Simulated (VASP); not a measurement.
# Ni3Pt in VASP: a series of runs

Runs on Ni3Pt. Level: PBEsol+D3(BJ). Tasks: single point.

Everything below comes from runs of VASP 6.6.1. Logs are shortened: lines on timing, memory, paths and dates and some standing lists are left out, and cuts for length are marked.

## (1) The cell of the first run

It takes space group Pm-3m (No. 221, cubic). The conventional cell has a = 3.625 Å, b = 3.625 Å, c = 3.625 Å, α = 90.00°, β = 90.00°, γ = 90.00°. Within 3.4 Å of Ni (site symmetry 4/mmm) lie 8 Ni at 2.56 Å and 4 Pt at 2.56 Å. Pt (site symmetry m-3m) has 12 Ni at 2.56 Å within 3.4 Å.

## (2) Single point, PBEsol+D3(BJ), collinear spin, ferromagnetic start

File INCAR:

```
SYSTEM = Ni3Pt
  PREC = Accurate
  ENCUT = 520
  EDIFF = 1E-7
  ISMEAR = -1
  SIGMA = 0.1
  LREAL = .FALSE.
  LASPH = .TRUE.
  NELM = 150
  ALGO = Normal
  ISIF = 2
  LWAVE = .FALSE.
  LCHARG = .FALSE.
  ISPIN = 2
  MAGMOM = 2 2 2 0
  LORBIT = 11
  LMAXMIX = 4
  GGA = PS
  IVDW = 12
  NBANDS = 32
```

File KPOINTS:

```
Automatic mesh
0
G
  6 6 6
  0 0 0
```

File POSCAR:

```
Ni3Pt
1.0
    3.6245700000      0.0000000000      0.0000000000
    0.0000000000      3.6245700000      0.0000000000
    0.0000000000      0.0000000000      3.6245700000
Ni Pt
3 1
Direct
    0.5000000000      0.0000000000      0.5000000000
    0.0000000000      0.5000000000      0.5000000000
    0.5000000000      0.5000000000      0.0000000000
    0.0000000000      0.0000000000      0.0000000000
```

Potentials or basis: VASP PAW PBE potentials, release 64 (Ni, Pt).

The run is started by

```sh
cat potpaw_PBE.64/Ni/POTCAR potpaw_PBE.64/Pt/POTCAR > POTCAR
mpirun -np 1 vasp_std > vasp.out
```

OUTCAR:

```text
SYSTEM = Ni3Pt
   PREC = Accurate
   ENCUT = 520
   EDIFF = 1E-7
   ISMEAR = -1
   LREAL = .FALSE.
   LASPH = .TRUE.
   NELM = 150
   ISIF = 2
   ISPIN = 2
   LORBIT = 11
   GGA = PS
   IVDW = 12
 IVDW          = 12

 ion  position               nearest neighbor table
   1  0.500  0.000  0.500-   2 2.56   3 2.56   4 2.56   3 2.56   4 2.56   2 2.56   3 2.56   3 2.56
                             2 2.56   4 2.56   4 2.56   2 2.56
   2  0.000  0.500  0.500-   1 2.56   3 2.56   4 2.56   3 2.56   4 2.56   1 2.56   4 2.56   4 2.56
                             1 2.56   3 2.56   3 2.56   1 2.56
   3  0.500  0.500  0.000-   1 2.56   2 2.56   4 2.56   1 2.56   2 2.56   1 2.56   4 2.56   1 2.56
                             2 2.56   4 2.56   2 2.56   4 2.56
   4  0.000  0.000  0.000-   1 2.56   2 2.56   3 2.56   1 2.56   2 2.56   2 2.56   3 2.56   2 2.56
                             1 2.56   3 2.56   1 2.56   3 2.56

  LATTYP: Found a simple cubic cell.
 ALAT       =     3.6245700000

  Lattice vectors:

 A1 = (   3.6245700000,   0.0000000000,   0.0000000000)
 A2 = (   0.0000000000,   3.6245700000,   0.0000000000)
 A3 = (   0.0000000000,   0.0000000000,   3.6245700000)

Analysis of symmetry for initial positions (statically):
=====================================================================
 Subroutine PRICEL returns:
 Original cell was already a primitive cell.

 Routine SETGRP: Setting up the symmetry group for a
 simple cubic supercell.

 Subroutine GETGRP returns: Found 48 space group operations
 (whereof 48 operations were pure point group operations)
 out of a pool of 48 trial point group operations.

The static configuration has the point symmetry O_h .

Analysis of symmetry for dynamics (positions and initial velocities):
=====================================================================
 Subroutine PRICEL returns:
 Original cell was already a primitive cell.

 Routine SETGRP: Setting up the symmetry group for a
 simple cubic supercell.

 Subroutine GETGRP returns: Found 48 space group operations
 (whereof 48 operations were pure point group operations)
 out of a pool of 48 trial point group operations.

The dynamic configuration has the point symmetry O_h .

Analysis of structural, dynamic, and magnetic symmetry:
=====================================================================
 Subroutine PRICEL returns:
 Original cell was already a primitive cell.

 Routine SETGRP: Setting up the symmetry group for a
 simple cubic supercell.

 Subroutine GETGRP returns: Found 48 space group operations
 (whereof 48 operations were pure point group operations)
 out of a pool of 48 trial point group operations.

The overall configuration has the point symmetry O_h .

 Subroutine INISYM returns: Found 48 space group operations
 (whereof 48 operations are pure point group operations),
 and found     1 'primitive' translations

----------------------------------------------------------------------------------------

                                     Primitive cell

  volume of cell :      47.6178

  direct lattice vectors                    reciprocal lattice vectors
     3.624570000  0.000000000  0.000000000     0.275894796  0.000000000  0.000000000
     0.000000000  3.624570000  0.000000000     0.000000000  0.275894796  0.000000000
     0.000000000  0.000000000  3.624570000     0.000000000  0.000000000  0.275894796

  length of vectors
     3.624570000  3.624570000  3.624570000     0.275894796  0.275894796  0.275894796

  position of ions in fractional coordinates (direct lattice)
     0.500000000  0.000000000  0.500000000
     0.000000000  0.500000000  0.500000000
     0.500000000  0.500000000  0.000000000
     0.000000000  0.000000000  0.000000000

  ion indices of the primitive-cell ions
   primitive index   ion index
                 1           1
                 2           2
                 3           3
                 4           4

----------------------------------------------------------------------------------------

 KPOINTS: Automatic mesh

Automatic generation of k-mesh.
 Grid dimensions read from file:
 generate k-points for:    6    6    6

 Generating k-lattice:

  Cartesian coordinates                     Fractional coordinates (reciprocal lattice)
     0.045982466  0.000000000  0.000000000     0.166666667  0.000000000  0.000000000
     0.000000000  0.045982466  0.000000000     0.000000000  0.166666667  0.000000000
     0.000000000  0.000000000  0.045982466     0.000000000  0.000000000  0.166666667

  Length of vectors
     0.045982466  0.045982466  0.045982466

  Shift w.r.t. Gamma in fractional coordinates (k-lattice)
     0.000000000  0.000000000  0.000000000

 Subroutine IBZKPT returns following result:
 ===========================================

 Found     20 irreducible k-points:

 Following reciprocal coordinates:
            Coordinates               Weight
  0.000000  0.000000  0.000000      1.000000
  0.166667  0.000000  0.000000      6.000000
  0.333333  0.000000  0.000000      6.000000
  0.500000  0.000000  0.000000      3.000000
  0.166667  0.166667  0.000000     12.000000
  0.333333  0.166667  0.000000     24.000000
[... 12 lines left out ...]
  0.500000  0.500000  0.333333      6.000000
  0.500000  0.500000  0.500000      1.000000
   k-points           NKPTS =     20   k-points in BZ     NKDIM =     20   number of bands    NBANDS=     32
   number of dos      NEDOS =    301   number of ions     NIONS =      4
   total plane-waves  NPLWV =  21952
   dimension x,y,z NGX =    28 NGY =   28 NGZ =   28
   dimension x,y,z NGXF=    56 NGYF=   56 NGZF=   56
   ions per type =               3   1
   NGX,Y,Z   is equivalent  to a cutoff of  12.84, 12.84, 12.84 a.u.
   NGXF,Y,Z  is equivalent  to a cutoff of  25.69, 25.69, 25.69 a.u.
 SYSTEM =  Ni3Pt
   PREC   = accura    normal or accurate (medium, high low for compatibility)
   ISTART =      0    job   : 0-new  1-cont  2-samecut
   ICHARG =      2    charge: 1-file 2-atom 10-const
   ISPIN  =      2    spin polarized calculation?
   LNONCOLLINEAR =      F non collinear calculations
   LSORBIT =      F    spin-orbit coupling
   LASPH  =      T    aspherical Exc in radial PAW
   ENCUT  =  520.0 eV  38.22 Ry    6.18 a.u.   6.74  6.74  6.74*2*pi/ulx,y,z
   NELM   =    150;   NELMIN=  2; NELMDL= -5     # of ELM steps
   EDIFF  = 0.1E-06   stopping-criterion for ELM
   LREAL  =      F    real-space projection
   EDIFFG = 0.1E-05   stopping-criterion for IOM
   NSW    =      0    number of steps for IOM
   IBRION =     -1    ionic relax: 0-MD 1-quasi-New 2-CG
   NFREE  =      0    steps in history (QN), initial steepest desc. (CG)
   ISIF   =      2    stress and relaxation
   ISYM   =      2    0-nonsym 1-usesym 2-fastsym
   POTIM  = 0.5000    time-step for ionic-motion
   TEBEG  =    0.0;   TEEND  =   0.0 temperature during run
   PSTRESS=    0.0 pullay stress
   NELECT =      40.0000    total number of electrons
   NUPDOWN=      -1.0000    fix difference up-down
   EMIN   =  10.00;   EMAX   =-10.00  energy-range for DOS
   EFERMI =   0.00;   METHOD = LEGACY
   ISMEAR =    -1;   SIGMA  =   0.10  broadening in eV -4-tet -1-fermi 0-gaus
   EFERMI_NEDOS =   21; number of points for ismear=-14 and -15
   IALGO  =     38    algorithm
   IMIX   =      4    mixing-type and parameters
     AMIX     =   0.40;   BMIX     =  1.00
     AMIX_MAG =   1.60;   BMIX_MAG =  1.00
  volume/ion in A,a.u.               =      11.90        80.34
  Fermi-wavevector in a.u.,A,eV,Ry     =   1.544679  2.919021 32.463967  2.386034
  Thomas-Fermi vector in A             =   2.650166
   LORBIT       =     11    0 simple, 1 ext, 2 COOP (PROOUT), +10 PAW based schemes
   GGA     = PS    functional components
   LHFCALC =     F    Hartree Fock is set to
   AEXX    =    0.0000 exact exchange contribution
   IVDW    =    12    specifies the selected vdW correction
   LEPSILON=     F    determine dielectric tensor
   LRPA    =     F    only Hartree local field effects (RPA)
 spin polarized calculation
  energy-cutoff  :      520.00
  volume of cell :       47.62
 maximum number of plane-waves:      1328
 NGX is ok and might be reduce to    28
   NGX = 13   NGY = 13   NGZ = 13

 number of electron      40.0000059 magnetization       2.2148201

 Free energy of the ion-electron system (eV)
  ---------------------------------------------------
  ext. energy  EPLUGINS =         0.00000000
  ---------------------------------------------------
  free energy    TOTEN  =       -25.72668274 eV

  energy without entropy =      -25.51084507  energy(sigma->0) =      -25.61876391

 E-fermi :   9.8281     XC(G=0): -13.4992

 val. band max:        9.8182741514   @ k =   0.5000   0.3333   0.1667
 cond. band min:       9.8331151400   @ k =   0.5000   0.3333   0.1667
 fundamental gap:      0.0148409886
 Fermi energy:         9.8280813665

 spin component 1

 k-point     1 :       0.0000    0.0000    0.0000
  band No.  band energies     occupation
      1       0.3144      1.00000
      2       3.8130      1.00000
      3       3.8130      1.00000
      4       4.7616      1.00000
      5       4.7616      1.00000
      6       4.7616      1.00000
[... 689 lines left out ...]
     31      28.9566      0.00000
     32      29.7297      0.00000
 Fermi energy:         9.8280813665

 spin component 2

 k-point     1 :       0.0000    0.0000    0.0000
  band No.  band energies     occupation
      1       0.3336      1.00000
      2       4.0158      1.00000
      3       4.0158      1.00000
      4       5.1339      1.00000
      5       5.1339      1.00000
      6       5.1339      1.00000
[... 689 lines left out ...]
     31      28.9218      0.00000
     32      29.6575      0.00000

------------------------ aborting loop because EDIFF is reached ----------------------------------------

 Edisp (eV)   -1.99798

 E8    (eV) :    -1.3294

  FORCE on cell =-STRESS in cart. coord.  units (eV):
  Direction    XX          YY          ZZ          XY          YZ          ZX
  --------------------------------------------------------------------------------------
  -------------------------------------------------------------------------------------
  Total      -3.31030    -3.31030    -3.31030     0.00000     0.00000    -0.00000
  in kB    -111.38036  -111.38036  -111.38036     0.00000     0.00000    -0.00000
  external pressure =     -111.38 kB  Pullay stress =        0.00 kB

 VOLUME and BASIS-vectors are now :
 -----------------------------------------------------------------------------
  energy-cutoff  :      520.00
  volume of cell :       47.62
      direct lattice vectors                 reciprocal lattice vectors
     3.624570000  0.000000000  0.000000000     0.275894796  0.000000000  0.000000000
     0.000000000  3.624570000  0.000000000     0.000000000  0.275894796  0.000000000
     0.000000000  0.000000000  3.624570000     0.000000000  0.000000000  0.275894796

 POSITION                                       TOTAL-FORCE (eV/Angst)
 -----------------------------------------------------------------------------------
      1.81228      0.00000      1.81228         0.000000      0.000000      0.000000
      0.00000      1.81228      1.81228         0.000000      0.000000      0.000000
      1.81228      1.81228      0.00000         0.000000      0.000000      0.000000
      0.00000      0.00000      0.00000         0.000000      0.000000      0.000000
 -----------------------------------------------------------------------------------
    total drift:                                0.000000      0.000000      0.000000

  FREE ENERGIE OF THE ION-ELECTRON SYSTEM (eV)
  ---------------------------------------------------
  free  energy   TOTEN  =       -27.7246622895 eV

  energy  without entropy=      -27.5088246182  energy(sigma->0) =      -27.61674345

 total charge

# of ion       s       p       d       tot
------------------------------------------
    1        0.472   0.496   8.315   9.283
    2        0.472   0.496   8.315   9.283
    3        0.472   0.496   8.315   9.283
    4        0.740   0.674   8.054   9.468
--------------------------------------------------
tot          2.158   2.161  32.998  37.317

 magnetization (x)

# of ion       s       p       d       tot
------------------------------------------
    1       -0.003  -0.013   0.662   0.646
    2       -0.003  -0.013   0.662   0.646
    3       -0.003  -0.013   0.662   0.646
    4       -0.006  -0.024   0.327   0.298
--------------------------------------------------
tot         -0.016  -0.064   2.314   2.234
```

It took 36 s on 1 thread of Intel Xeon 6975P-C (Granite Rapids), shared host; peak memory 0.21 GiB.

What came out:

```
Free energy                                           : -27.7247 eV
Pressure                                              : -11.1 GPa
Net moment                                            : 2.21 μB per cell
Site moments                                          : Ni +0.65; Pt +0.30 μB
Valence electrons inside the program's atomic spheres : Ni 9.28; Pt 9.47
Dispersion energy per atom                            : -0.499 eV
```

Levels at points of the mesh, in eV from the Fermi level:
Spin up:
| k point | band 19 | band 20 | band 21 | band 22 | band 23 | band 24 |
| --- | --- | --- | --- | --- | --- | --- |
| (0.00, 0.00, 0.00) | 0.11 | 0.11 | 0.11 | 2.19 | 2.19 | 2.19 |
| (0.50, 0.00, 0.00) | -1.01 | -0.75 | -0.56 | 0.08 | 7.39 | 7.39 |
| (0.50, 0.50, 0.00) | -1.31 | -1.31 | 0.71 | 0.71 | 1.18 | 2.21 |
| (0.50, 0.50, 0.50) | -0.34 | -0.34 | -0.34 | -0.31 | -0.31 | -0.31 |
Spin down:
| k point | band 16 | band 17 | band 18 | band 19 | band 20 | band 21 | band 22 | band 23 |
| --- | --- | --- | --- | --- | --- | --- | --- | --- |
| (0.00, 0.00, 0.00) | 0.22 | 0.27 | 0.27 | 0.74 | 0.74 | 0.74 | 2.19 | 2.19 |
| (0.50, 0.00, 0.00) | -0.91 | -0.86 | -0.81 | -0.37 | -0.24 | 0.22 | 0.73 | 7.59 |
| (0.50, 0.50, 0.00) | -1.11 | -0.78 | -0.69 | -0.69 | -0.64 | 1.27 | 1.27 | 1.71 |
| (0.50, 0.50, 0.50) | -0.34 | 0.01 | 0.01 | 0.01 | 0.31 | 0.31 | 0.31 | 0.31 |

Caveat: three body term missing; the cell stands under tension; the PAW data sets were made with another functional, which shifts forces and pressure a little; spin-orbit coupling is left out, which moves the levels of the heavy elements.

(Part 1 of 2 ends here.)
